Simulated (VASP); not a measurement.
# AlAs: input slips in a phonon run and what they do, part 3 of 3

Aim: see how common mistakes in a phonon run show up, on AlAs. The starting structure is a measured crystal structure from the Crystallography Open Database.

VASP 6.6.1.

Results so far: reference T2 359.0 cm⁻¹; finite displacements, else as the reference T2 358.9 cm⁻¹; one-sided displacements T2 358.9 cm⁻¹; a structure that was not relaxed T2 353.8 cm⁻¹.

## (7) Modes with a k mesh far too coarse

Level of this step: LDA; plane waves and PAW (As, Al) (VASP).

A slip made on purpose: a k mesh far too coarse. Against step 2 the input has a 2×2×2 mesh (also changed: NELM and KPAR).

INCAR reads:

```
SYSTEM = AlAs
PREC = Accurate
ENCUT = 450
EDIFF = 1E-08
NELM = 60
ISMEAR = 0
SIGMA = 0.03
LREAL = .FALSE.
ALGO = Normal
GGA = CA
NBANDS = 10
LORBIT = 11
LWAVE = .FALSE.
LCHARG = .FALSE.
IBRION = 8
LEPSILON = .TRUE.
LPEAD = .TRUE.
ISIF = 2
```

POSCAR reads:

```
AlAs
1.0
    0.0000000000      2.8188019897      2.8188019897
    2.8188019897      0.0000000000      2.8188019897
    2.8188019897      2.8188019897      0.0000000000
As Al
1 1
Direct
    0.7500000000      0.7500000000      0.7500000000
    0.0000000000      0.0000000000      0.0000000000
```

KPOINTS reads:

```
Automatic mesh
0
Gamma
2 2 2
0 0 0
```

Potentials, in the order of the species: As and Al (LDA family, release 64).

Started as:

```bash
mpirun -np 8 vasp_std
```

Log:

```text
[banner, memory and clock lines left out]
running    8 mpi-ranks, on    1 nodes
[...]
[... a notice as in an earlier step ...]

 LDA part: xc-table for (Slater(with rela. corr.)+CA(PZ))
 , standard interpolation
|                                                                             |
|           W    W    AA    RRRRR   N    N  II  N    N   GGGG   !!!           |
|           W    W   A  A   R    R  NN   N  II  NN   N  G    G  !!!           |
|           W    W  A    A  R    R  N N  N  II  N N  N  G       !!!           |
|           W WW W  AAAAAA  RRRRR   N  N N  II  N  N N  G  GGG   !            |
|           WW  WW  A    A  R   R   N   NN  II  N   NN  G    G                |
|           W    W  A    A  R    R  N    N  II  N    N   GGGG   !!!           |
|                                                                             |
|     The number of bands has been changed from the values supplied in        |
|     The orbitals not found in the WAVECAR file will be initialized with     |
[...]
force on displaced ion       1 direction 1 :  -9.818  -0.000  -0.000
 Born effective charge ion    1 direction 1 :  -2.138   0.000   0.000
 Linear response progress:
  Degree of freedom:   2/  2
       N       E                     dE             d eps       ncg     rms          rms(c)
RMM:   1    -0.680828304550E-02   -0.68083E-02    0.42101E-03   383   0.339E-01
RMM:   2    -0.611860227825E-02    0.68968E-03   -0.50900E-04   253   0.660E-02    0.565E-02
RMM:   3    -0.602389418913E-02    0.94708E-04   -0.74864E-05   264   0.141E-02    0.339E-02
RMM:   4    -0.598613111111E-02    0.37763E-04   -0.26933E-05   267   0.148E-02    0.403E-03
RMM:   5    -0.597589873233E-02    0.10232E-04    0.29762E-08   267   0.247E-03    0.740E-04
RMM:   6    -0.597361298819E-02    0.22857E-05    0.36242E-07   269   0.419E-04    0.325E-04
RMM:   7    -0.597226881690E-02    0.13442E-05    0.21169E-07   267   0.188E-04    0.606E-05
RMM:   8    -0.597231482797E-02   -0.46011E-07   -0.45792E-09   273   0.336E-05    0.117E-05
RMM:   9    -0.597231371847E-02    0.11095E-08   -0.23251E-08   276   0.607E-06    0.425E-06
 first order change of Fermi-energy   0.88483E-02
 force on displaced ion       2 direction 1 :  -9.820  -0.000  -0.000
 Born effective charge ion    2 direction 1 :   1.823   0.000   0.000
 Born effective charges drift removed
 Linear response finished
```

Wall time 7.8 s (8 MPI ranks of Intel Xeon Platinum 8259CL at 2.50GHz (Skylake/Cascade Lake), shared host); peak memory 0.9 GiB.

From OUTCAR (step 7):

```text
  Total        1.4674871      1.4674871      1.4674871      0.0000000     -0.0000000      0.0000000
  in kB       52.4881382     52.4881382     52.4881382      0.0000000     -0.0000000      0.0000000
  external PRESSURE =      52.4881382 kB  Pullay stress =       0.0000000 kB

 MACROSCOPIC STATIC DIELECTRIC TENSOR (including local field effects in DFT)
 ------------------------------------------------------
           7.729220    -0.000000    -0.000000
           0.000000     7.729220     0.000000
          -0.000000     0.000000     7.729220
 ------------------------------------------------------

 MACROSCOPIC STATIC DIELECTRIC TENSOR IONIC CONTRIBUTION
 ------------------------------------------------------
           1.614654    -0.000000     0.000000
          -0.000000     1.614654    -0.000000
           0.000000    -0.000000     1.614654
 ------------------------------------------------------

[... 2 parts as in an earlier step ...]

[... 1 further part left out ...]
```

With a k mesh far too coarse the mode is T2 366.9 cm⁻¹, +7.9 cm⁻¹ from the reference.

## (8) The runs compared

```
                                        run                 ended     T2                method  core minutes
                                  reference             converged  359.0   perturbation theory          10.3
finite displacements, else as the reference             converged  358.9  finite displacements          3.73
                    one-sided displacements             converged  358.9  finite displacements          2.13
    low precision and real-space projectors  finished, not usable      -  finite displacements          1.81
           a structure that was not relaxed             converged  353.8   perturbation theory          11.2
                    a k mesh far too coarse             converged  366.9   perturbation theory          1.04
```

Modes are in cm⁻¹, degenerate ones as one, matched between runs by symmetry and order. A number in brackets counts the listed modes of one symmetry from the lowest. The symmetry labels come from an automatic analysis and can be wrong where levels nearly coincide. Core minutes are wall time times ranks of the run shown, on a shared host.

## (9) What came out

```yaml
t2_reference: 359.0 cm⁻¹
t2_finite_displacements_else_as_the_reference: 358.9 cm⁻¹
t2_one_sided_displacements: 358.9 cm⁻¹
t2_a_structure_that_was_not_relaxed: 353.8 cm⁻¹
t2_a_k_mesh_far_too_coarse: 366.9 cm⁻¹
run_with_low_precision_and_real_space_projectors: finished, not usable
```

Finished, but so rough that the translations don't all come out near zero: low precision and real-space projectors. Finished, but with signs in the output that stand out against the reference: a structure that was not relaxed, with modes off by up to -5.2 cm⁻¹, in T2 (signs: a pressure of -0.9 GPa on the undisplaced cell); a k mesh far too coarse, with modes off by up to +7.9 cm⁻¹, in T2 (signs: a pressure of 5.2 GPa on the undisplaced cell). Little came of one-sided displacements in this material. Runs with finite displacements are held against the sound run of that kind. The dielectric constants and Born charges in the logs aren't compared here; at a small gap they can be far off, and in a run without a gap they mean nothing. The frequencies are harmonic, and the splitting of polar modes by their long-range field is left out. Further runs on this material are not shown.

[Lines on the potential files, build, host, timing and source positions are cut from VASP's logs without a mark.]

[Logs are printed without paths, hosts, clocks, repeated set-up lines and the standing remarks that a program may print on its own settings, such as how far it seeks lower states.]

[Hosts, paths, dates, database ids (printed as entryN), source tags and the programs' standing remarks are cut or masked in the printed files.]
